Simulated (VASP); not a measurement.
# CsO (Immm) in VASP: further runs

The runs below take CsO through single point, with LDA.

Everything below comes from runs of VASP 6.6.1. Logs are shortened: lines on timing, memory, paths and dates and some standing lists are left out, and cuts for length are marked.

### Step 1. The cell of the first run

It takes space group Immm (No. 71, orthorhombic). The conventional cell has a = 4.169 Å, b = 6.192 Å, c = 7.284 Å, α = 90.00°, β = 90.00°, γ = 90.00°. Cs (site symmetry mm2) has 6 O at 2.86 to 2.99 Å and 6 Cs at 3.62 to 3.73 Å within 3.8 Å. Within 1.9 Å of O (site symmetry m2m) lie 1 O at 1.46 Å.

### Step 2. Single point, LDA (23.50 Å³/atom)

Input file INCAR:

```
PREC = Accurate ; ENCUT = 520
EDIFF = 1E-7 ; ISMEAR = 0
SIGMA = 0.02 ; LREAL = F
LASPH = T ; NELM = 60
ALGO = Normal ; ISIF = 2
LWAVE = F ; LCHARG = F
NBANDS = 23
```

Input file KPOINTS:

```
regular mesh
0
Gamma
  8 8 8
```

Input file POSCAR:

```
CsO
1.0
   -2.0843934703      3.0958093616      3.6419912241
    2.0843934703     -3.0958093616      3.6419912241
    2.0843934703      3.0958093616     -3.6419912241
Cs O
2 2
Direct
    0.7487537563      0.7487537563      0.0000000000
    0.2512462437      0.2512462437      0.0000000000
    0.6179463859      0.0000000000      0.6179463859
    0.3820536141      0.0000000000      0.3820536141
```

Potentials or basis: VASP PAW LDA potentials, release 64 (Cs_sv, O).

On the command line:

```sh
$ cat potpaw_LDA.64/Cs_sv/POTCAR potpaw_LDA.64/O/POTCAR > POTCAR
$ mpirun -np 1 vasp_std > vasp.out
```

OUTCAR:

```text
PREC = Accurate
   ENCUT = 520
   EDIFF = 1E-7
   ISMEAR = 0
   LREAL = F
   LASPH = T
   NELM = 60
   ISIF = 2

 ion  position               nearest neighbor table
   1  0.749  0.749  0.000-
   2  0.251  0.251  0.000-
   3  0.618  0.000  0.618-   4 1.46
   4  0.382  0.000  0.382-   3 1.46

  LATTYP: Found a body centered orthorhombic cell.
 ALAT       =     4.1687869406
 B/A-ratio  =     1.4852327095
 C/A-ratio  =     1.7472666634

  Lattice vectors:

 A1 = (  -2.0843934703,   3.0958093616,   3.6419912241)
 A2 = (   2.0843934703,  -3.0958093616,   3.6419912241)
 A3 = (   2.0843934703,   3.0958093616,  -3.6419912241)

Analysis of symmetry for initial positions (statically):
=====================================================================
 Subroutine PRICEL returns:
 Original cell was already a primitive cell.

 Routine SETGRP: Setting up the symmetry group for a
 body centered orthorhombic supercell.

 Subroutine GETGRP returns: Found  8 space group operations
 (whereof  8 operations were pure point group operations)
 out of a pool of  8 trial point group operations.

The static configuration has the point symmetry D_2h.

Analysis of symmetry for dynamics (positions and initial velocities):
=====================================================================
 Subroutine PRICEL returns:
 Original cell was already a primitive cell.

 Routine SETGRP: Setting up the symmetry group for a
 body centered orthorhombic supercell.

 Subroutine GETGRP returns: Found  8 space group operations
 (whereof  8 operations were pure point group operations)
 out of a pool of  8 trial point group operations.

The dynamic configuration has the point symmetry D_2h.

 Subroutine INISYM returns: Found  8 space group operations
 (whereof  8 operations are pure point group operations),
 and found     1 'primitive' translations

----------------------------------------------------------------------------------------

                                     Primitive cell

  volume of cell :      94.0054

  direct lattice vectors                    reciprocal lattice vectors
    -2.084393470  3.095809362  3.641991224     0.000000000  0.161508653  0.137287536
     2.084393470 -3.095809362  3.641991224     0.239877934  0.000000000  0.137287536
     2.084393470  3.095809362 -3.641991224     0.239877934  0.161508653  0.000000000

  length of vectors
     5.214674661  5.214674661  5.214674661     0.211973848  0.276386126  0.289182414

  position of ions in fractional coordinates (direct lattice)
     0.748753756  0.748753756  0.000000000
     0.251246244  0.251246244  0.000000000
     0.617946386  0.000000000  0.617946386
     0.382053614  0.000000000  0.382053614

  ion indices of the primitive-cell ions
   primitive index   ion index
                 1           1
                 2           2
                 3           3
                 4           4

----------------------------------------------------------------------------------------

 KPOINTS: regular mesh

Automatic generation of k-mesh.
 Grid dimensions read from file:
 generate k-points for:    8    8    8

 Generating k-lattice:

  Cartesian coordinates                     Fractional coordinates (reciprocal lattice)
     0.000000000  0.020188582  0.017160942     0.125000000  0.000000000 -0.000000000
     0.029984742  0.000000000  0.017160942     0.000000000  0.125000000 -0.000000000
     0.029984742  0.020188582  0.000000000     0.000000000  0.000000000  0.125000000

  Length of vectors
     0.026496731  0.034548266  0.036147802

  Shift w.r.t. Gamma in fractional coordinates (k-lattice)
     0.000000000  0.000000000  0.000000000

 Subroutine IBZKPT returns following result:
 ===========================================

 Found     95 irreducible k-points:

 Following reciprocal coordinates:
            Coordinates               Weight
  0.000000  0.000000  0.000000      1.000000
  0.125000  0.000000  0.000000      4.000000
  0.250000  0.000000  0.000000      4.000000
  0.375000 -0.000000  0.000000      4.000000
  0.500000  0.000000  0.000000      2.000000
  0.000000  0.125000  0.000000      4.000000
[... 16 lines left out ...]
  0.125000  0.375000  0.000000      8.000000
  0.250000  0.375000  0.000000      8.000000
 [... further k-points ...]
   k-points           NKPTS =     95   k-points in BZ     NKDIM =     95   number of bands    NBANDS=     23
   number of dos      NEDOS =    301   number of ions     NIONS =      4
   total plane-waves  NPLWV =  64000
   dimension x,y,z NGX =    40 NGY =   40 NGZ =   40
   dimension x,y,z NGXF=    80 NGYF=   80 NGZF=   80
   ions per type =               2   2
   NGX,Y,Z   is equivalent  to a cutoff of  12.75, 12.75, 12.75 a.u.
   NGXF,Y,Z  is equivalent  to a cutoff of  25.50, 25.50, 25.50 a.u.
 SYSTEM =  unknown system
   PREC   = accura    normal or accurate (medium, high low for compatibility)
   ISTART =      0    job   : 0-new  1-cont  2-samecut
   ICHARG =      2    charge: 1-file 2-atom 10-const
   ISPIN  =      1    spin polarized calculation?
   LNONCOLLINEAR =      F non collinear calculations
   LSORBIT =      F    spin-orbit coupling
   LASPH  =      T    aspherical Exc in radial PAW
   ENCUT  =  520.0 eV  38.22 Ry    6.18 a.u.   9.70  9.70  9.70*2*pi/ulx,y,z
   NELM   =     60;   NELMIN=  2; NELMDL= -5     # of ELM steps
   EDIFF  = 0.1E-06   stopping-criterion for ELM
   LREAL  =      F    real-space projection
   EDIFFG = 0.1E-05   stopping-criterion for IOM
   NSW    =      0    number of steps for IOM
   IBRION =     -1    ionic relax: 0-MD 1-quasi-New 2-CG
   NFREE  =      0    steps in history (QN), initial steepest desc. (CG)
   ISIF   =      2    stress and relaxation
   ISYM   =      2    0-nonsym 1-usesym 2-fastsym
   POTIM  = 0.5000    time-step for ionic-motion
   TEBEG  =    0.0;   TEEND  =   0.0 temperature during run
   PSTRESS=    0.0 pullay stress
   NELECT =      30.0000    total number of electrons
   NUPDOWN=      -1.0000    fix difference up-down
   EMIN   =  10.00;   EMAX   =-10.00  energy-range for DOS
   EFERMI =   0.00;   METHOD = LEGACY
   ISMEAR =     0;   SIGMA  =   0.02  broadening in eV -4-tet -1-fermi 0-gaus
   EFERMI_NEDOS =   21; number of points for ismear=-14 and -15
   IALGO  =     38    algorithm
   IMIX   =      4    mixing-type and parameters
     AMIX     =   0.40;   BMIX     =  1.00
     AMIX_MAG =   1.60;   BMIX_MAG =  1.00
  volume/ion in A,a.u.               =      23.50       158.59
  Fermi-wavevector in a.u.,A,eV,Ry     =   1.118745  2.114121 17.028911  1.251590
  Thomas-Fermi vector in A             =   2.255378
   LORBIT       =      0    0 simple, 1 ext, 2 COOP (PROOUT), +10 PAW based schemes
   GGA     = CA    functional components
   LHFCALC =     F    Hartree Fock is set to
   AEXX    =    0.0000 exact exchange contribution
   IVDW    =     0    specifies the selected vdW correction
   LEPSILON=     F    determine dielectric tensor
   LRPA    =     F    only Hartree local field effects (RPA)
 non-spin polarized calculation
 Gauss-broadening in eV      SIGMA  =   0.02
  energy-cutoff  :      520.00
  volume of cell :       94.01
 maximum number of plane-waves:      2549
   NGX = 19   NGY = 19   NGZ = 19

 number of electron      29.9999992 magnetization

 Free energy of the ion-electron system (eV)
  ---------------------------------------------------
  ext. energy  EPLUGINS =         0.00000000
  ---------------------------------------------------
  free energy    TOTEN  =       -17.97212650 eV

  energy without entropy =      -17.97212650  energy(sigma->0) =      -17.97212650

 E-fermi :   3.0698     XC(G=0):  -9.3857

 val. band max:        2.9126160393   @ k =   0.0000   0.0000   0.0000
 cond. band min:       4.6220555683   @ k =   0.1250  -0.1250   0.1250
 fundamental gap:      1.7094395290
 Fermi energy:         3.0697591444

 k-point     1 :       0.0000    0.0000    0.0000
  band No.  band energies     occupation
      1     -19.5437      2.00000
      2     -18.4451      2.00000
      3     -17.6129      2.00000
      4     -11.3244      2.00000
      5      -6.6793      2.00000
      6      -6.3885      2.00000
[... 15 lines left out ...]
     22       9.3001      0.00000
     23       9.8108      0.00000

 k-point     2 :       0.1250    0.0000    0.0000
  band No.  band energies     occupation
      1     -19.5081      2.00000
      2     -18.4784      2.00000
      3     -17.6271      2.00000
      4     -11.3326      2.00000
      5      -6.6057      2.00000
      6      -6.3212      2.00000
[... 15 lines left out ...]
     22       9.2858      0.00000
     23       9.7948      0.00000

 k-point     3 :       0.2500    0.0000    0.0000
  band No.  band energies     occupation
      1     -19.4086      2.00000
      2     -18.5741      2.00000
      3     -17.6598      2.00000
      4     -11.3488      2.00000
      5      -6.4477      2.00000
      6      -6.1075      2.00000
[... 15 lines left out ...]
     22       9.2506      0.00000
     23       9.6787      0.00000

 k-point     4 :       0.3750   -0.0000    0.0000
  band No.  band energies     occupation
      1     -19.2731      2.00000
      2     -18.7080      2.00000
      3     -17.6904      2.00000
      4     -11.3601      2.00000
      5      -6.2483      2.00000
      6      -5.8564      2.00000
[... 15 lines left out ...]
     22       9.2166      0.00000
     23       9.5808      0.00000

 k-point     5 :       0.5000    0.0000    0.0000
  band No.  band energies     occupation
      1     -19.1902      2.00000
      2     -18.7909      2.00000
      3     -17.7024      2.00000
      4     -11.3636      2.00000
      5      -6.0052      2.00000
      6      -5.9771      2.00000
[... 434 lines left out ...]
 k-point    22 :       0.0000    0.3750    0.0000
  band No.  band energies     occupation
      1     -19.0108      2.00000
      2     -18.5903      2.00000
      3     -18.0073      2.00000
      4     -11.3615      2.00000
      5      -6.4404      2.00000
      6      -6.3252      2.00000
[... 15 lines left out ...]
     22       9.4848      0.00000
     23      10.2118      0.00000

 k-point    23 :       0.1250    0.3750    0.0000
  band No.  band energies     occupation
      1     -18.9221      2.00000
      2     -18.6478      2.00000
      3     -18.0505      2.00000
      4     -11.3687      2.00000
      5      -6.5808      2.00000
      6      -6.2191      2.00000
[... 15 lines left out ...]
     22       9.8027      0.00000
     23      10.0718      0.00000

 k-point    24 :       0.2500    0.3750    0.0000
  band No.  band energies     occupation
      1     -18.8180      2.00000
      2     -18.7142      2.00000
      3     -18.0995      2.00000
      4     -11.3569      2.00000
      5      -6.7536      2.00000
      6      -6.4611      2.00000
[... 15 lines left out ...]
     22      10.1015      0.00000
     23      10.3198      0.00000

 [... further k-points ...]
[... 5 lines left out ...]
  --------------------------------------------------------------------------------------
  -------------------------------------------------------------------------------------
  Total        0.4091646      0.7376429      0.3732910      0.0000000      0.0000000      0.0000000
  in kB        6.9735816     12.5719870      6.3621712      0.0000000      0.0000000      0.0000000
  external PRESSURE =       8.6359132 kB  Pullay stress =       0.0000000 kB

 VOLUME and BASIS-vectors are now :
 -----------------------------------------------------------------------------
  energy-cutoff  :      520.00
  volume of cell :       94.01
      direct lattice vectors                 reciprocal lattice vectors
    -2.084393470  3.095809362  3.641991224     0.000000000  0.161508653  0.137287536
     2.084393470 -3.095809362  3.641991224     0.239877934  0.000000000  0.137287536
     2.084393470  3.095809362 -3.641991224     0.239877934  0.161508653  0.000000000

 POSITION                                       TOTAL-FORCE (eV/Angst)
 -----------------------------------------------------------------------------------
      0.00000      0.00000      5.45391         0.000000     -0.000000      0.047721
      0.00000      0.00000      1.83007        -0.000000      0.000000     -0.047721
      0.00000      3.82609      0.00000         0.000000      0.335024      0.000000
      0.00000      2.36553      0.00000        -0.000000     -0.335024      0.000000
 -----------------------------------------------------------------------------------
    total drift:                               -0.000000     -0.000000      0.000000

  FREE ENERGIE OF THE ION-ELECTRON SYSTEM (eV)
  ---------------------------------------------------
  free  energy   TOTEN  =       -17.9721265005 eV

  energy  without entropy=      -17.9721265005  energy(sigma->0) =      -17.97212650
```

Wall time 2.1 min (1 thread of Intel Xeon 6975P-C (Granite Rapids), shared host); peak memory 0.31 GiB.

What came out:

```yaml
Free_energy: -17.9721 eV
Pressure: 0.9 GPa
Largest_force: 0.335 eV/Å
Band_gap_on_the_k_mesh: 1.71 eV (least direct gap 1.85 eV)
```

Forces in eV/Å, atoms in the order of the input:
```
Cs   0.000  0.000  0.048
Cs   0.000  0.000 -0.048
O    0.000  0.335  0.000
O    0.000 -0.335  0.000
```

Caveat: spin-orbit coupling is left out, which moves the levels of the heavy elements.

### Step 3. Single point, LDA (24.55 Å³/atom)

This run uses another cell than the first one, of 24.55 Å³/atom.

Input file INCAR:

```
SYSTEM = CsO
PREC = Accurate
ENCUT = 520
EDIFF = 1E-7
ISMEAR = 0
SIGMA = 0.02
LREAL = .False.
LASPH = .True.
NELM = 60
ALGO = Normal
ISIF = 2
LWAVE = .False.
LCHARG = .False.
GGA = CA
NBANDS = 23
```

Input file KPOINTS:

```
Automatic mesh
0
Gamma
  8 8 8
  0 0 0
```

Input file POSCAR:

```
CsO
1.0
   -2.1227296673      3.1424065453      3.6797735379
    2.1227296673     -3.1424065453      3.6797735379
    2.1227296673      3.1424065453     -3.6797735379
Cs O
2 2
Direct
    0.7458775561      0.7458775561      0.0000000000
    0.2541224439      0.2541224439      0.0000000000
    0.6164363054      0.0000000000      0.6164363054
    0.3835636946      0.0000000000      0.3835636946
```

Potentials or basis: VASP PAW LDA potentials, release 64 (Cs_sv, O).

On the command line:

```sh
$ cat potpaw_LDA.64/Cs_sv/POTCAR potpaw_LDA.64/O/POTCAR > POTCAR
$ mpirun -np 1 vasp_std > vasp.out
```

It took 1.9 min on 1 thread of Intel Xeon 6975P-C (Granite Rapids), shared host; peak memory 0.32 GiB.

It converged, with:

```yaml
Free_energy: -17.9704 eV
Pressure: -0.5 GPa
Largest_force: 0.331 eV/Å
Band_gap_on_the_k_mesh: 1.62 eV (least direct gap 1.73 eV)
```

Forces on the atoms (eV/Å):
```
Cs   0.000  0.000  0.046
Cs   0.000  0.000 -0.046
O    0.000  0.331  0.000
O    0.000 -0.331  0.000
```

Stress tensor (GPa, compression positive):
```
-0.67  0.00  0.00
 0.00 -0.17  0.00
 0.00  0.00 -0.74
```

Levels at points of the mesh, in eV from the valence-band top:
```
           k point  band 13  band 14  band 15  band 16  band 17  band 18
(0.00, 0.00, 0.00)    -4.19    -0.89     0.00     1.73     2.07     2.67
(0.50, 0.00, 0.00)    -4.00    -0.65    -0.52     2.44     3.62     3.99
(0.00, 0.50, 0.00)    -3.60    -0.94    -0.43     2.65     3.61     4.98
(0.50, 0.50, 0.00)    -3.70    -0.95    -0.84     2.61     2.82     3.37
(0.50, 0.50, 0.50)    -3.86    -0.74    -0.55     1.77     3.67     3.80
```

Caveat: spin-orbit coupling is left out, which moves the levels of the heavy elements. A k mesh can miss the band edges.

### Step 4. Single point, LDA (25.33 Å³/atom)

This run uses another cell than the first one, of 25.33 Å³/atom.

Input file INCAR:

```
SYSTEM = CsO
ALGO = Normal
EDIFF = 1E-6
ENCUT = 520
ISIF = 2
ISMEAR = 0
LASPH = .TRUE.
LCHARG = .TRUE.
LELF = .TRUE.
LREAL = .FALSE.
LVHAR = .TRUE.
LWAVE = .FALSE.
NBANDS = 23
NELM = 80
PREC = Accurate
SIGMA = 0.02
```

Input file KPOINTS:

```
k-points
0
G
  8 8 8
  0 0 0
```

Input file POSCAR:

```
CsO
1.0
   -2.1454018712      3.1797429622      3.7129693411
    2.1454018712     -3.1797429622      3.7129693411
    2.1454018712      3.1797429622     -3.7129693411
Cs O
2 2
Direct
    0.7436328837      0.7436328837      0.0000000000
    0.2563671163      0.2563671163      0.0000000000
    0.6152224773      0.0000000000      0.6152224773
    0.3847775227      0.0000000000      0.3847775227
```

On the command line:

```sh
$ cat potpaw_LDA.64/Cs_sv/POTCAR potpaw_LDA.64/O/POTCAR > POTCAR
$ mpirun -np 1 vasp_std > vasp.out
```

Run time: 1.8 min. Hardware: 1 thread of Intel Xeon 6975P-C (Granite Rapids), shared host; peak memory 0.32 GiB.

Results (log left out):

```yaml
Free_energy: -17.9478 eV
Pressure: -1.3 GPa
Largest_force: 0.327 eV/Å
Band_gap_on_the_k_mesh: 1.56 eV (least direct gap 1.65 eV)
```

Forces in eV/Å, atoms in the order of the input:
```
Cs   0.000  0.000  0.044
Cs   0.000  0.000 -0.044
O    0.000  0.327  0.000
O    0.000 -0.327  0.000
```

Stress tensor (GPa, compression positive):
```
-1.46  0.00  0.00
 0.00 -0.99  0.00
 0.00  0.00 -1.54
```

Levels at points of the mesh, in eV from the valence-band top:
| k point | band 12 | band 13 | band 14 | band 15 | band 16 | band 17 | band 18 | band 19 |
| --- | --- | --- | --- | --- | --- | --- | --- | --- |
| (0.00, 0.00, 0.00) | -4.19 | -4.16 | -0.83 | 0.00 | 1.65 | 2.07 | 2.66 | 4.07 |
| (0.50, 0.00, 0.00) | -4.17 | -3.97 | -0.61 | -0.48 | 2.37 | 3.61 | 3.99 | 4.86 |
| (0.00, 0.50, 0.00) | -3.74 | -3.61 | -0.87 | -0.42 | 2.57 | 3.61 | 4.91 | 5.11 |
| (0.50, 0.50, 0.00) | -3.82 | -3.67 | -0.89 | -0.79 | 2.56 | 2.77 | 3.31 | 4.34 |
| (0.50, 0.50, 0.50) | -4.37 | -3.84 | -0.68 | -0.51 | 1.79 | 3.57 | 3.71 | 3.82 |

Caveat: spin-orbit coupling is left out, which moves the levels of the heavy elements.

### Step 5. The runs side by side

| cell | gap on the mesh (eV) | pressure (GPa) | largest force (eV/Å) |
| --- | --- | --- | --- |
| a = 5.215 Å, angles 132.9, 107.2, 91.4°, 4 atoms, atomic positions A | 1.71 | 0.9 | 0.34 |
| a = 5.284 Å, angles 132.6, 107.0, 91.7°, 4 atoms, atomic positions B | 1.62 | -0.5 | 0.33 |
| a = 5.339 Å, angles 132.6, 106.9, 91.9°, 4 atoms, atomic positions C | 1.56 | -1.3 | 0.33 |

Alike in all rows: task single point; level LDA; potentials or basis VASP PAW LDA potentials, release 64 (Cs_sv, O); no spin polarisation; k mesh 8 × 8 × 8; cutoff (eV) 520; smearing gaussian 0.02 eV.

Caveats: spin-orbit coupling is left out, which moves the levels of the heavy elements.

Total energies depend on the potentials used, so only differences within one code and one set of settings carry meaning.
